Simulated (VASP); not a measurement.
# Si (P3m1) in VASP: a series of runs, part 2 of 2

VASP 6.6.1.

## 3. Single point, r2SCAN (atom 1 (Si) moved +0.360 Å along Cartesian [0 0 1])

The input, POSCAR:

```
Si
1.0
    3.8319083582      0.0000000000      0.0000000000
   -1.9159541791      3.3185299832      0.0000000000
    0.0000000000      0.0000000000      6.3418199288
Si
4
Direct
    0.3333333333      0.6666666667      0.1198569179
    0.6666666667      0.3333333333      0.5630908785
    0.3333333333      0.6666666667      0.4369091215
    0.6666666667      0.3333333333      0.9369091215
```

The input, INCAR.step1:

```
ALGO = Normal
EDIFF = 1E-4
ENCUT = 520
GGA = PE
ISMEAR = 0
LASPH = True
LCHARG = False
LREAL = False
LWAVE = True
NBANDS = 16
NELM = 60
PREC = Accurate
SIGMA = 0.05
```

The input, INCAR.step2:

```
ALGO = Normal
EDIFF = 1E-7
ENCUT = 520
ISIF = 2
ISMEAR = 0
ISTART = 1
LASPH = True
LCHARG = True
LELF = True
LMIXTAU = True
LREAL = False
LVHAR = True
LWAVE = False
METAGGA = R2SCAN
NBANDS = 16
NELM = 60
PREC = Accurate
SIGMA = 0.05
```

The input, KPOINTS:

```
k-points
0
Gamma
  12 12 4
```

Potentials or basis: VASP PAW PBE potentials, release 64 (Si).

The run is started by

```sh
> cat potpaw_PBE.64/Si/POTCAR > POTCAR
> cp INCAR.step1 INCAR
> mpirun -np 1 vasp_std > vasp.out
> cp INCAR.step2 INCAR
> mpirun -np 1 vasp_std > vasp.out
```

OUTCAR:

```text
EDIFF = 1E-7
   ENCUT = 520
   ISIF = 2
   ISMEAR = 0
   ISTART = 1
   LASPH = True
   LREAL = False
   METAGGA = R2SCAN
   NELM = 60
   PREC = Accurate

 ion  position               nearest neighbor table
   1  0.333  0.667  0.120-   3 2.01   4 2.50   4 2.50   4 2.50
   2  0.667  0.333  0.563-   3 2.35   3 2.35   3 2.35   4 2.37
   3  0.333  0.667  0.437-   1 2.01   2 2.35   2 2.35   2 2.35
   4  0.667  0.333  0.937-   2 2.37   1 2.50   1 2.50   1 2.50

  LATTYP: Found a hexagonal cell.
 ALAT       =     3.8319083582
 C/A-ratio  =     1.6550030262

  Lattice vectors:

 A1 = (   3.8319083582,   0.0000000000,   0.0000000000)
 A2 = (  -1.9159541791,   3.3185299832,   0.0000000000)
 A3 = (   0.0000000000,   0.0000000000,   6.3418199288)

Analysis of symmetry for initial positions (statically):
=====================================================================
 Subroutine PRICEL returns:
 Original cell was already a primitive cell.

 Routine SETGRP: Setting up the symmetry group for a
 hexagonal supercell.

 Subroutine GETGRP returns: Found  6 space group operations
 (whereof  6 operations were pure point group operations)
 out of a pool of 24 trial point group operations.

The static configuration has the point symmetry C_3v.

Analysis of symmetry for dynamics (positions and initial velocities):
=====================================================================
 Subroutine PRICEL returns:
 Original cell was already a primitive cell.

 Routine SETGRP: Setting up the symmetry group for a
 hexagonal supercell.

 Subroutine GETGRP returns: Found  6 space group operations
 (whereof  6 operations were pure point group operations)
 out of a pool of 24 trial point group operations.

The dynamic configuration has the point symmetry C_3v.

 Subroutine INISYM returns: Found  6 space group operations
 (whereof  6 operations are pure point group operations),
 and found     1 'primitive' translations

----------------------------------------------------------------------------------------

                                     Primitive cell

  volume of cell :      80.6445

  direct lattice vectors                    reciprocal lattice vectors
     3.831908358  0.000000000  0.000000000     0.260966575  0.150669122  0.000000000
    -1.915954179  3.318529983  0.000000000     0.000000000  0.301338245  0.000000000
     0.000000000  0.000000000  6.341819929     0.000000000  0.000000000  0.157683443

  length of vectors
     3.831908358  3.831908358  6.341819929     0.301338245  0.301338245  0.157683443

  position of ions in fractional coordinates (direct lattice)
     0.333333333  0.666666667  0.119856918
     0.666666667  0.333333333  0.563090878
     0.333333333  0.666666667  0.436909122
     0.666666667  0.333333333  0.936909122

  ion indices of the primitive-cell ions
   primitive index   ion index
                 1           1
                 2           2
                 3           3
                 4           4

----------------------------------------------------------------------------------------

 KPOINTS: k-points

Automatic generation of k-mesh.
 Grid dimensions read from file:
 generate k-points for:   12   12    4

 Generating k-lattice:

  Cartesian coordinates                     Fractional coordinates (reciprocal lattice)
     0.021747215  0.012555760  0.000000000     0.083333333  0.000000000  0.000000000
     0.000000000  0.025111520  0.000000000     0.000000000  0.083333333  0.000000000
     0.000000000  0.000000000  0.039420861     0.000000000  0.000000000  0.250000000

  Length of vectors
     0.025111520  0.025111520  0.039420861

  Shift w.r.t. Gamma in fractional coordinates (k-lattice)
     0.000000000  0.000000000  0.000000000

 Subroutine IBZKPT returns following result:
 ===========================================

 Found     69 irreducible k-points:

 Following reciprocal coordinates:
            Coordinates               Weight
  0.000000  0.000000  0.000000      1.000000
  0.083333  0.000000  0.000000      6.000000
  0.166667 -0.000000  0.000000      6.000000
  0.250000  0.000000  0.000000      6.000000
  0.333333 -0.000000  0.000000      6.000000
  0.416667  0.000000  0.000000      6.000000
[... 16 lines left out ...]
  0.166667 -0.000000  0.250000      6.000000
  0.000000  0.166667  0.250000      6.000000
 [... further k-points ...]
   k-points           NKPTS =     69   k-points in BZ     NKDIM =     69   number of bands    NBANDS=     16
   number of dos      NEDOS =    301   number of ions     NIONS =      4
   total plane-waves  NPLWV =  37632
   dimension x,y,z NGX =    28 NGY =   28 NGZ =   48
   dimension x,y,z NGXF=    56 NGYF=   56 NGZF=   96
   ions per type =               4
   NGX,Y,Z   is equivalent  to a cutoff of  12.15, 12.15, 12.58 a.u.
   NGXF,Y,Z  is equivalent  to a cutoff of  24.30, 24.30, 25.17 a.u.
 SYSTEM =  unknown system
   PREC   = accura    normal or accurate (medium, high low for compatibility)
   ISTART =      1    job   : 0-new  1-cont  2-samecut
   ICHARG =      0    charge: 1-file 2-atom 10-const
   ISPIN  =      1    spin polarized calculation?
   LNONCOLLINEAR =      F non collinear calculations
   LSORBIT =      F    spin-orbit coupling
   LASPH  =      T    aspherical Exc in radial PAW
   ENCUT  =  520.0 eV  38.22 Ry    6.18 a.u.   7.12  7.12 11.79*2*pi/ulx,y,z
   NELM   =     60;   NELMIN=  2; NELMDL=  0     # of ELM steps
   EDIFF  = 0.1E-06   stopping-criterion for ELM
   LREAL  =      F    real-space projection
   EDIFFG = 0.1E-05   stopping-criterion for IOM
   NSW    =      0    number of steps for IOM
   IBRION =     -1    ionic relax: 0-MD 1-quasi-New 2-CG
   NFREE  =      0    steps in history (QN), initial steepest desc. (CG)
   ISIF   =      2    stress and relaxation
   ISYM   =      2    0-nonsym 1-usesym 2-fastsym
   POTIM  = 0.5000    time-step for ionic-motion
   TEBEG  =    0.0;   TEEND  =   0.0 temperature during run
   PSTRESS=    0.0 pullay stress
   NELECT =      16.0000    total number of electrons
   NUPDOWN=      -1.0000    fix difference up-down
   EMIN   =  10.00;   EMAX   =-10.00  energy-range for DOS
   EFERMI =   0.00;   METHOD = LEGACY
   ISMEAR =     0;   SIGMA  =   0.05  broadening in eV -4-tet -1-fermi 0-gaus
   EFERMI_NEDOS =   21; number of points for ismear=-14 and -15
   IALGO  =     38    algorithm
   IMIX   =      4    mixing-type and parameters
     AMIX     =   0.40;   BMIX     =  1.00
     AMIX_MAG =   1.60;   BMIX_MAG =  1.00
  volume/ion in A,a.u.               =      20.16       136.05
  Fermi-wavevector in a.u.,A,eV,Ry     =   0.954824  1.804355 12.404275  0.911688
  Thomas-Fermi vector in A             =   2.083606
   LORBIT       =      0    0 simple, 1 ext, 2 COOP (PROOUT), +10 PAW based schemes
   METAGGA = R2SCAN    functional components
   LHFCALC =     F    Hartree Fock is set to
   AEXX    =    0.0000 exact exchange contribution
   IVDW    =     0    specifies the selected vdW correction
   LEPSILON=     F    determine dielectric tensor
   LRPA    =     F    only Hartree local field effects (RPA)
 non-spin polarized calculation
 Gauss-broadening in eV      SIGMA  =   0.05
  energy-cutoff  :      520.00
  volume of cell :       80.64
 maximum number of plane-waves:      2208
   NGX = 15   NGY = 15   NGZ = 23

 number of electron      15.9999999 magnetization

 Free energy of the ion-electron system (eV)
  ---------------------------------------------------
  ext. energy  EPLUGINS =         0.00000000
  ---------------------------------------------------
  free energy    TOTEN  =       -33.71558083 eV

  energy without entropy =      -33.71480657  energy(sigma->0) =      -33.71519370

 E-fermi :   6.4515     XC(G=0):  -9.8337

 val. band max:        6.2610787010   @ k =   0.3333   0.3333   0.0000
 cond. band min:       6.4569660686   @ k =   0.5000   0.0000   0.5000
 fundamental gap:      0.1958873676
 Fermi energy:         6.4515011129

 k-point     1 :       0.0000    0.0000    0.0000
  band No.  band energies     occupation
      1      -7.0817      2.00000
      2      -3.9340      2.00000
      3      -2.4055      2.00000
      4       4.1752      2.00000
      5       4.1752      2.00000
      6       4.5934      2.00000
[... 8 lines left out ...]
     15      10.6721      0.00000
     16      12.0873      0.00000
[... 419 lines left out ...]
 k-point    24 :       0.0000    0.1667    0.2500
  band No.  band energies     occupation
      1      -6.5982      2.00000
      2      -4.4560      2.00000
      3      -1.0360      2.00000
      4       2.3561      2.00000
      5       3.1873      2.00000
      6       3.7309      2.00000
[... 8 lines left out ...]
     15      11.3840      0.00000
     16      12.4711      0.00000

 [... further k-points ...]
[... 5 lines left out ...]
  --------------------------------------------------------------------------------------
  -------------------------------------------------------------------------------------
  Total       -1.5675263     -1.5675263      8.1461328      0.0000000      0.0000000      0.0000000
  in kB      -31.1422971    -31.1422971    161.8405331      0.0000000      0.0000000      0.0000000
  external PRESSURE =      33.1853129 kB  Pullay stress =       0.0000000 kB

 VOLUME and BASIS-vectors are now :
 -----------------------------------------------------------------------------
  energy-cutoff  :      520.00
  volume of cell :       80.64
      direct lattice vectors                 reciprocal lattice vectors
     3.831908358  0.000000000  0.000000000     0.260966575  0.150669122  0.000000000
    -1.915954179  3.318529983  0.000000000     0.000000000  0.301338245  0.000000000
     0.000000000  0.000000000  6.341819929     0.000000000  0.000000000  0.157683443

 POSITION                                       TOTAL-FORCE (eV/Angst)
 -----------------------------------------------------------------------------------
     -0.00000      2.21235      0.76011        -0.000000     -0.000000     -8.535610
      1.91595      1.10618      3.57102        -0.000000      0.000000      0.603792
     -0.00000      2.21235      2.77080         0.000000     -0.000000      5.672298
      1.91595      1.10618      5.94171         0.000000     -0.000000      2.259520
 -----------------------------------------------------------------------------------
    total drift:                                0.000000     -0.000000     -0.000248

  FREE ENERGIE OF THE ION-ELECTRON SYSTEM (eV)
  ---------------------------------------------------
  free  energy   TOTEN  =       -33.7155808331 eV

  energy  without entropy=      -33.7148065723  energy(sigma->0) =      -33.71519370
```

It took 3.5 min on 1 thread of Intel Xeon 6975P-C, shared host; peak memory 0.22 GiB.

Results:

* Free energy: -33.7156 eV
* Pressure: 3.3 GPa
* Largest force: 8.536 eV/Å
* Band gap on the k mesh: zero (bands 8 and 9 overlap by 0.47 eV)

Forces in eV/Å, atoms in the order of the input:
```
Si   0.000  0.000 -8.536
Si   0.000  0.000  0.604
Si   0.000  0.000  5.672
Si   0.000  0.000  2.260
```

Stress tensor (GPa, compression positive):
```
-3.11  0.00  0.00
 0.00 -3.11  0.00
 0.00  0.00 16.18
```

Levels at points of the mesh, in eV from the Fermi level:
```
           k point  band 4  band 5  band 6  band 7  band 8  band 9  band 10  band 11  band 12  band 13
(0.00, 0.00, 0.00)   -2.28   -2.28   -1.86    0.28    0.28    0.96     1.27     1.27     2.45     3.72
(0.50, 0.00, 0.00)   -6.45   -5.61   -4.13   -3.86   -1.31    0.13     1.91     1.98     2.48     4.67
(0.00, 0.00, 0.50)   -4.99   -2.04   -2.04   -0.58   -0.58    1.21     2.27     2.27     2.61     3.22
(0.50, 0.00, 0.50)   -7.43   -3.75   -3.58   -3.06   -2.15    0.01     0.59     1.24     2.29     4.45
```

Caveat: the cell differs from its parent crystal (atom 1 (Si) moved +0.360 Å along Cartesian [0 0 1]); the cell stands under pressure; semilocal functionals underestimate gaps, so a narrow gap can read as zero; the PAW data sets were made with another functional, which shifts forces and pressure a little.
